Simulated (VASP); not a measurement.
# YTlO2 (R-3m) in VASP: notebook

Runs on YTlO2. Level: PBEsol. Tasks: single point.

Everything below comes from runs of VASP 6.6.1. Logs are shortened: lines on timing, memory, paths and dates and some standing lists are left out, and cuts for length are marked.

## Step 1: The cell of the first run

It takes space group R-3m (No. 166, trigonal). The conventional cell has a = 3.512 Å, b = 3.512 Å, c = 16.576 Å, α = 90.00°, β = 90.00°, γ = 120.00°. Within 3.0 Å of Y (site symmetry -3m) lie 6 O at 2.24 Å. Tl (site symmetry -3m) has 8 O at 2.72 to 3.72 Å and 6 Y at 3.43 Å and 6 Tl at 3.51 Å within 3.8 Å. O (site symmetry 3m) has 3 Y at 2.24 Å and 3 Tl at 2.72 Å and 3 O at 2.79 Å within 3.0 Å.

## Step 2: Single point, PBEsol (strain -0.1500 x Voigt [0, 0, 1, 0, 0, 0])

The input, INCAR:

```
SYSTEM = YTlO2
PREC     = Accurate       ! precision mode
ENCUT    = 600            ! plane-wave cutoff, eV
EDIFF    = 1E-6           ! SCF threshold, eV
ISMEAR   = 0              ! smearing method
SIGMA    = 0.05           ! smearing width, eV
LREAL    = .False.        ! projectors in reciprocal space
LASPH    = .True.         ! aspherical terms in the spheres
NELM     = 120            ! most SCF steps
ALGO     = Normal         ! electronic algorithm
ISIF     = 2              ! what is computed and relaxed
LWAVE    = .False.        ! write WAVECAR
LCHARG   = .True.         ! write CHGCAR
GGA      = PS             ! functional
LELF     = .True.         ! ELF
LVHAR    = .True.       
NBANDS   = 26             ! bands
GGA_COMPAT= .False.
```

The input, KPOINTS:

```
Automatic mesh
0
Gamma
  9 9 9
  0 0 0
```

The input, POSCAR:

```
YTlO2
1.0
    1.7562310296      1.0139604577      5.5254804939
   -1.7562310296      1.0139604577      5.5254804939
    0.0000000000     -2.0279209154      5.5254804939
Y Tl O
1 1 2
Direct
    0.5000000000      0.5000000000      0.5000000000
    0.0000000000      0.0000000000      0.0000000000
    0.7756830000      0.7756830000      0.7756830000
    0.2243170000      0.2243170000      0.2243170000
```

Potentials or basis: VASP PAW PBE potentials, release 64 (Y_sv, Tl_d, O).

The run is started by

```bash
> cat potpaw_PBE.64/Y_sv/POTCAR potpaw_PBE.64/Tl_d/POTCAR potpaw_PBE.64/O/POTCAR > POTCAR
> mpirun -np 1 vasp_std > vasp.out
```

OUTCAR:

```text
SYSTEM = YTlO2
   PREC = Accurate
   ENCUT = 600
   EDIFF = 1E-6
   ISMEAR = 0
   LREAL = .False.
   LASPH = .True.
   NELM = 120
   ISIF = 2
   GGA = PS

 ion  position               nearest neighbor table
   1  0.500  0.500  0.500-   4 2.24   4 2.24   3 2.24   3 2.24   4 2.24   3 2.24   2 3.43   2 3.43
                             2 3.43   2 3.43   2 3.43   2 3.43
   2  0.000  0.000  0.000-   3 2.72   3 2.72   4 2.72   4 2.72   3 2.72   4 2.72   1 3.43   1 3.43
                             1 3.43   1 3.43   1 3.43   1 3.43
   3  0.776  0.776  0.776-   1 2.24   1 2.24   1 2.24   2 2.72   2 2.72   2 2.72
   4  0.224  0.224  0.224-   1 2.24   1 2.24   1 2.24   2 2.72   2 2.72   2 2.72

  LATTYP: Found a trigonal (rhomboedric) cell.
 ALAT       =     5.8858642464
 COS(alpha) =     0.8219373610

  Lattice vectors:

 A1 = (   1.7562310296,   1.0139604577,   5.5254804939)
 A2 = (  -1.7562310296,   1.0139604577,   5.5254804939)
 A3 = (   0.0000000000,  -2.0279209154,   5.5254804939)

Analysis of symmetry for initial positions (statically):
=====================================================================
 Subroutine PRICEL returns:
 Original cell was already a primitive cell.

 Routine SETGRP: Setting up the symmetry group for a
 trigonal (rhombohedral) supercell.

 Subroutine GETGRP returns: Found 12 space group operations
 (whereof 12 operations were pure point group operations)
 out of a pool of 12 trial point group operations.

The static configuration has the point symmetry D_3d.

Analysis of symmetry for dynamics (positions and initial velocities):
=====================================================================
 Subroutine PRICEL returns:
 Original cell was already a primitive cell.

 Routine SETGRP: Setting up the symmetry group for a
 trigonal (rhombohedral) supercell.

 Subroutine GETGRP returns: Found 12 space group operations
 (whereof 12 operations were pure point group operations)
 out of a pool of 12 trial point group operations.

The dynamic configuration has the point symmetry D_3d.

 Subroutine INISYM returns: Found 12 space group operations
 (whereof 12 operations are pure point group operations),
 and found     1 'primitive' translations

----------------------------------------------------------------------------------------

                                     Primitive cell

  volume of cell :      59.0370

  direct lattice vectors                    reciprocal lattice vectors
     1.756231030  1.013960458  5.525480494     0.284700584  0.164371959  0.060326579
    -1.756231030  1.013960458  5.525480494    -0.284700584  0.164371959  0.060326579
     0.000000000 -2.027920915  5.525480494     0.000000000 -0.328743918  0.060326579

  length of vectors
     5.885864246  5.885864246  5.885864246     0.334233241  0.334233241  0.334233241

  position of ions in fractional coordinates (direct lattice)
     0.500000000  0.500000000  0.500000000
     0.000000000  0.000000000  0.000000000
     0.775683000  0.775683000  0.775683000
     0.224317000  0.224317000  0.224317000

  ion indices of the primitive-cell ions
   primitive index   ion index
                 1           1
                 2           2
                 3           3
                 4           4

----------------------------------------------------------------------------------------

 KPOINTS: Automatic mesh

Automatic generation of k-mesh.
 Grid dimensions read from file:
 generate k-points for:    9    9    9

 Generating k-lattice:

  Cartesian coordinates                     Fractional coordinates (reciprocal lattice)
     0.031633398  0.018263551  0.006702953     0.111111111 -0.000000000  0.000000000
    -0.031633398  0.018263551  0.006702953    -0.000000000  0.111111111  0.000000000
     0.000000000 -0.036527102  0.006702953     0.000000000  0.000000000  0.111111111

  Length of vectors
     0.037137027  0.037137027  0.037137027

  Shift w.r.t. Gamma in fractional coordinates (k-lattice)
     0.000000000  0.000000000  0.000000000

 Subroutine IBZKPT returns following result:
 ===========================================

 Found     85 irreducible k-points:

 Following reciprocal coordinates:
            Coordinates               Weight
  0.000000  0.000000  0.000000      1.000000
  0.111111 -0.000000 -0.000000      6.000000
  0.222222 -0.000000  0.000000      6.000000
  0.333333  0.000000 -0.000000      6.000000
  0.444444 -0.000000  0.000000      6.000000
  0.111111  0.111111 -0.000000      6.000000
[... 16 lines left out ...]
 -0.333333  0.333333  0.000000      6.000000
  0.444444  0.444444  0.000000      6.000000
 [... further k-points ...]
   k-points           NKPTS =     85   k-points in BZ     NKDIM =     85   number of bands    NBANDS=     26
   number of dos      NEDOS =    301   number of ions     NIONS =      4
   total plane-waves  NPLWV = 110592
   dimension x,y,z NGX =    48 NGY =   48 NGZ =   48
   dimension x,y,z NGXF=    96 NGYF=   96 NGZF=   96
   ions per type =               1   1   2
   NGX,Y,Z   is equivalent  to a cutoff of  13.56, 13.56, 13.56 a.u.
   NGXF,Y,Z  is equivalent  to a cutoff of  27.12, 27.12, 27.12 a.u.
 SYSTEM =  YTlO2
   PREC   = accura    normal or accurate (medium, high low for compatibility)
   ISTART =      0    job   : 0-new  1-cont  2-samecut
   ICHARG =      2    charge: 1-file 2-atom 10-const
   ISPIN  =      1    spin polarized calculation?
   LNONCOLLINEAR =      F non collinear calculations
   LSORBIT =      F    spin-orbit coupling
   LASPH  =      T    aspherical Exc in radial PAW
   ENCUT  =  600.0 eV  44.10 Ry    6.64 a.u.  11.76 11.76 11.76*2*pi/ulx,y,z
   NELM   =    120;   NELMIN=  2; NELMDL= -5     # of ELM steps
   EDIFF  = 0.1E-05   stopping-criterion for ELM
   LREAL  =      F    real-space projection
   EDIFFG = 0.1E-04   stopping-criterion for IOM
   NSW    =      0    number of steps for IOM
   IBRION =     -1    ionic relax: 0-MD 1-quasi-New 2-CG
   NFREE  =      0    steps in history (QN), initial steepest desc. (CG)
   ISIF   =      2    stress and relaxation
   ISYM   =      2    0-nonsym 1-usesym 2-fastsym
   POTIM  = 0.5000    time-step for ionic-motion
   TEBEG  =    0.0;   TEEND  =   0.0 temperature during run
   PSTRESS=    0.0 pullay stress
   NELECT =      36.0000    total number of electrons
   NUPDOWN=      -1.0000    fix difference up-down
   EMIN   =  10.00;   EMAX   =-10.00  energy-range for DOS
   EFERMI =   0.00;   METHOD = LEGACY
   ISMEAR =     0;   SIGMA  =   0.05  broadening in eV -4-tet -1-fermi 0-gaus
   EFERMI_NEDOS =   21; number of points for ismear=-14 and -15
   IALGO  =     38    algorithm
   IMIX   =      4    mixing-type and parameters
     AMIX     =   0.40;   BMIX     =  1.00
     AMIX_MAG =   1.60;   BMIX_MAG =  1.00
  volume/ion in A,a.u.               =      14.76        99.60
  Fermi-wavevector in a.u.,A,eV,Ry     =   1.388250  2.623412 26.221665  1.927238
  Thomas-Fermi vector in A             =   2.512394
   LORBIT       =      0    0 simple, 1 ext, 2 COOP (PROOUT), +10 PAW based schemes
   GGA     = PS    functional components
   LHFCALC =     F    Hartree Fock is set to
   AEXX    =    0.0000 exact exchange contribution
   IVDW    =     0    specifies the selected vdW correction
   LEPSILON=     F    determine dielectric tensor
   LRPA    =     F    only Hartree local field effects (RPA)
 non-spin polarized calculation
 Gauss-broadening in eV      SIGMA  =   0.05
  energy-cutoff  :      600.00
  volume of cell :       59.04
 maximum number of plane-waves:      1984
   NGX = 23   NGY = 23   NGZ = 23

 number of electron      36.0000001 magnetization

 Free energy of the ion-electron system (eV)
  ---------------------------------------------------
  ext. energy  EPLUGINS =         0.00000000
  ---------------------------------------------------
  free energy    TOTEN  =       -28.99085625 eV

  energy without entropy =      -28.99085625  energy(sigma->0) =      -28.99085625

 E-fermi :   5.7296     XC(G=0): -11.4596

 val. band max:        5.3744982274   @ k =   0.4444   0.4444   0.4444
 cond. band min:       7.2011897831   @ k =  -0.4444   0.1111  -0.0000
 fundamental gap:      1.8266915557
 Fermi energy:         5.7295742743

 k-point     1 :       0.0000    0.0000    0.0000
  band No.  band energies     occupation
      1     -35.2263      2.00000
      2     -16.0099      2.00000
      3     -15.0350      2.00000
      4     -15.0350      2.00000
      5     -12.1367      2.00000
      6     -10.4868      2.00000
[... 18 lines left out ...]
     25      14.7794      0.00000
     26      15.0916      0.00000

 k-point     2 :       0.1111   -0.0000   -0.0000
  band No.  band energies     occupation
      1     -35.2161      2.00000
      2     -15.9626      2.00000
      3     -15.2920      2.00000
      4     -15.0584      2.00000
      5     -11.8433      2.00000
      6     -10.6107      2.00000
[... 18 lines left out ...]
     25      14.3752      0.00000
     26      15.2567      0.00000

 k-point     3 :       0.2222   -0.0000    0.0000
  band No.  band energies     occupation
      1     -35.1901      2.00000
      2     -15.8955      2.00000
      3     -15.7393      2.00000
      4     -15.1171      2.00000
      5     -11.3468      2.00000
      6     -10.8078      2.00000
[... 18 lines left out ...]
     25      14.5334      0.00000
     26      15.2483      0.00000

 k-point     4 :       0.3333    0.0000   -0.0000
  band No.  band energies     occupation
      1     -35.1603      2.00000
      2     -16.2869      2.00000
      3     -15.6345      2.00000
      4     -15.1825      2.00000
      5     -11.4601      2.00000
      6     -10.4774      2.00000
[... 18 lines left out ...]
     25      14.2404      0.00000
     26      15.0605      0.00000
[... 496 lines left out ...]
      1     -35.1322      2.00000
      2     -16.3291      2.00000
      3     -15.7305      2.00000
      4     -15.4677      2.00000
      5     -11.1693      2.00000
      6     -10.4705      2.00000
[... 18 lines left out ...]
     25      14.1999      0.00000
     26      15.0147      0.00000

 k-point    23 :      -0.3333    0.3333    0.0000
  band No.  band energies     occupation
      1     -35.1270      2.00000
      2     -16.0856      2.00000
      3     -16.0838      2.00000
      4     -15.4607      2.00000
      5     -10.7829      2.00000
      6     -10.7820      2.00000
[... 18 lines left out ...]
     25      14.2786      0.00000
     26      14.5017      0.00000

 k-point    24 :       0.4444    0.4444    0.0000
  band No.  band energies     occupation
      1     -35.1408      2.00000
      2     -16.5363      2.00000
      3     -15.5066      2.00000
      4     -15.2234      2.00000
      5     -11.7200      2.00000
      6     -10.1157      2.00000
[... 18 lines left out ...]
     25      14.0055      0.00000
     26      15.0520      0.00000

 [... further k-points ...]
[... 5 lines left out ...]
  --------------------------------------------------------------------------------------
  -------------------------------------------------------------------------------------
  Total        2.9883156      2.9883156      7.4130682      0.0000000      0.0000000     -0.0000000
  in kB       81.0985481     81.0985481    201.1799120      0.0000000      0.0000000     -0.0000000
  external PRESSURE =     121.1256694 kB  Pullay stress =       0.0000000 kB

 VOLUME and BASIS-vectors are now :
 -----------------------------------------------------------------------------
  energy-cutoff  :      600.00
  volume of cell :       59.04
      direct lattice vectors                 reciprocal lattice vectors
     1.756231030  1.013960458  5.525480494     0.284700584  0.164371959  0.060326579
    -1.756231030  1.013960458  5.525480494    -0.284700584  0.164371959  0.060326579
     0.000000000 -2.027920915  5.525480494     0.000000000 -0.328743918  0.060326579

 POSITION                                       TOTAL-FORCE (eV/Angst)
 -----------------------------------------------------------------------------------
      0.00000      0.00000      8.28822         0.000000      0.000000      0.000000
      0.00000      0.00000      0.00000        -0.000000      0.000000     -0.000000
      0.00000      0.00000     12.85806        -0.000000     -0.000000     -0.409947
      0.00000      0.00000      3.71838        -0.000000     -0.000000      0.409947
 -----------------------------------------------------------------------------------
    total drift:                                0.000000      0.000000      0.000000

  FREE ENERGIE OF THE ION-ELECTRON SYSTEM (eV)
  ---------------------------------------------------
  free  energy   TOTEN  =       -28.9908562493 eV

  energy  without entropy=      -28.9908562493  energy(sigma->0) =      -28.99085625
```

Run time: 7.4 min. Hardware: 1 thread of Oxide Virtual Turin-like, shared host; peak memory 0.42 GiB.

Results:

```
Free energy            : -28.9909 eV
Pressure               : 12.1 GPa
Largest force          : 0.410 eV/Å
Band gap on the k mesh : 1.83 eV (least direct gap 1.95 eV)
```

Forces in eV/Å, atoms in the order of the input:
```
Y    0.000  0.000  0.000
Tl   0.000  0.000  0.000
O    0.000  0.000 -0.410
O    0.000  0.000  0.410
```

Caveat: the cell differs from its parent crystal (strain -0.1500 x Voigt [0, 0, 1, 0, 0, 0]); the stress differs along the axes, from 8 to 20 GPa; the PAW data sets were made with another functional, which shifts forces and pressure a little; spin-orbit coupling is left out, which moves the levels of the heavy elements.

## Step 3: Single point, PBEsol (strain -0.1125 x Voigt [0, 0, 1, 0, 0, 0])

The input, INCAR:

```
SYSTEM = YTlO2
PREC = Accurate
ENCUT = 600
EDIFF = 1E-6
ISMEAR = 0
SIGMA = 0.05
LREAL = .FALSE.
LASPH = .TRUE.
NELM = 120
ALGO = Normal
ISIF = 2
LWAVE = .FALSE.
LCHARG = .FALSE.
GGA = PS
NBANDS = 26
GGA_COMPAT = .FALSE.
```

The input, KPOINTS:

```
Automatic mesh
0
G
  9 9 9
  0 0 0
```

The input, POSCAR:

```
YTlO2
1.0
    1.7562310296      1.0139604577      5.7692516921
   -1.7562310296      1.0139604577      5.7692516921
    0.0000000000     -2.0279209154      5.7692516921
Y Tl O
1 1 2
Direct
    0.5000000000      0.5000000000      0.5000000000
    0.0000000000      0.0000000000      0.0000000000
    0.7756830000      0.7756830000      0.7756830000
    0.2243170000      0.2243170000      0.2243170000
```

Potentials or basis: VASP PAW PBE potentials, release 64 (Y_sv, Tl_d, O).

The run is started by

```bash
> cat potpaw_PBE.64/Y_sv/POTCAR potpaw_PBE.64/Tl_d/POTCAR potpaw_PBE.64/O/POTCAR > POTCAR
> mpirun -np 1 vasp_std > vasp.out
```

Run time: 9.3 min. Hardware: 1 thread of Oxide Virtual Turin-like, shared host; peak memory 0.46 GiB.

It converged, with:

```
Free energy            : -29.2634 eV
Pressure               : 6.5 GPa
Largest force          : 0.291 eV/Å
Band gap on the k mesh : 1.85 eV (least direct gap 2.01 eV)
```

Forces in eV/Å, atoms in the order of the input:
```
Y    0.000  0.000  0.000
Tl   0.000  0.000  0.000
O    0.000  0.000 -0.291
O    0.000  0.000  0.291
```

Stress tensor (GPa, compression positive):
```
 3.16  0.00  0.00
 0.00  3.16  0.00
 0.00  0.00 13.04
```

Levels at points of the mesh, in eV from the valence-band top:
| k point | band 15 | band 16 | band 17 | band 18 | band 19 | band 20 | band 21 | band 22 |
| --- | --- | --- | --- | --- | --- | --- | --- | --- |
| (0.00, 0.00, 0.00) | -2.39 | -1.93 | -1.44 | -1.44 | 4.18 | 5.03 | 5.03 | 5.97 |

Caveat: the cell differs from its parent crystal (strain -0.1125 x Voigt [0, 0, 1, 0, 0, 0]); the stress differs along the axes, from 3 to 13 GPa; the PAW data sets were made with another functional, which shifts forces and pressure a little; spin-orbit coupling is left out, which moves the levels of the heavy elements.

## Step 4: Single point, PBEsol (strain -0.0750 x Voigt [0, 0, 1, 0, 0, 0])

The input, INCAR:

```
SYSTEM = YTlO2
PREC = Accurate ; ENCUT = 600
EDIFF = 1E-6 ; ISMEAR = 0
SIGMA = 0.05 ; LREAL = .FALSE.
LASPH = .TRUE. ; NELM = 120
ALGO = Normal ; ISIF = 2
LWAVE = .FALSE. ; LCHARG = .FALSE.
GGA = PS ; NBANDS = 26
GGA_COMPAT = .FALSE.
```

The input, KPOINTS:

```
regular mesh
0
G
  9 9 9
  0 0 0
```

The input, POSCAR:

```
YTlO2
1.0
    1.7562310296      1.0139604577      6.0130228904
   -1.7562310296      1.0139604577      6.0130228904
    0.0000000000     -2.0279209154      6.0130228904
Y Tl O
1 1 2
Direct
    0.5000000000      0.5000000000      0.5000000000
    0.0000000000      0.0000000000      0.0000000000
    0.7756830000      0.7756830000      0.7756830000
    0.2243170000      0.2243170000      0.2243170000
```

The run is started by

```bash
> cat potpaw_PBE.64/Y_sv/POTCAR potpaw_PBE.64/Tl_d/POTCAR potpaw_PBE.64/O/POTCAR > POTCAR
> mpirun -np 1 vasp_std > vasp.out
```

Run time: 9.7 min. Hardware: 1 thread of Oxide Virtual Turin-like, shared host; peak memory 0.52 GiB.

The run converged. Its results:

```
Free energy            : -29.4257 eV
Pressure               : 1.8 GPa
Largest force          : 0.138 eV/Å
Band gap on the k mesh : 1.80 eV (least direct gap 2.03 eV)
```

Forces on the atoms (eV/Å):
```
Y    0.000  0.000  0.000
Tl   0.000  0.000  0.000
O    0.000  0.000 -0.138
O    0.000  0.000  0.138
```

Stress tensor (GPa, compression positive):
```
-0.59  0.00  0.00
 0.00 -0.59  0.00
 0.00  0.00  6.56
```

Levels at points of the mesh, in eV from the valence-band top:
| k point | band 15 | band 16 | band 17 | band 18 | band 19 | band 20 | band 21 | band 22 |
| --- | --- | --- | --- | --- | --- | --- | --- | --- |
| (0.00, 0.00, 0.00) | -2.19 | -1.89 | -1.21 | -1.21 | 4.18 | 5.21 | 5.21 | 5.88 |

Caveat: the cell differs from its parent crystal (strain -0.0750 x Voigt [0, 0, 1, 0, 0, 0]); the stress differs along the axes, from -1 to 7 GPa; the PAW data sets were made with another functional, which shifts forces and pressure a little; spin-orbit coupling is left out, which moves the levels of the heavy elements. A k mesh can miss the band edges.

(Continued in part 2 of 2.)
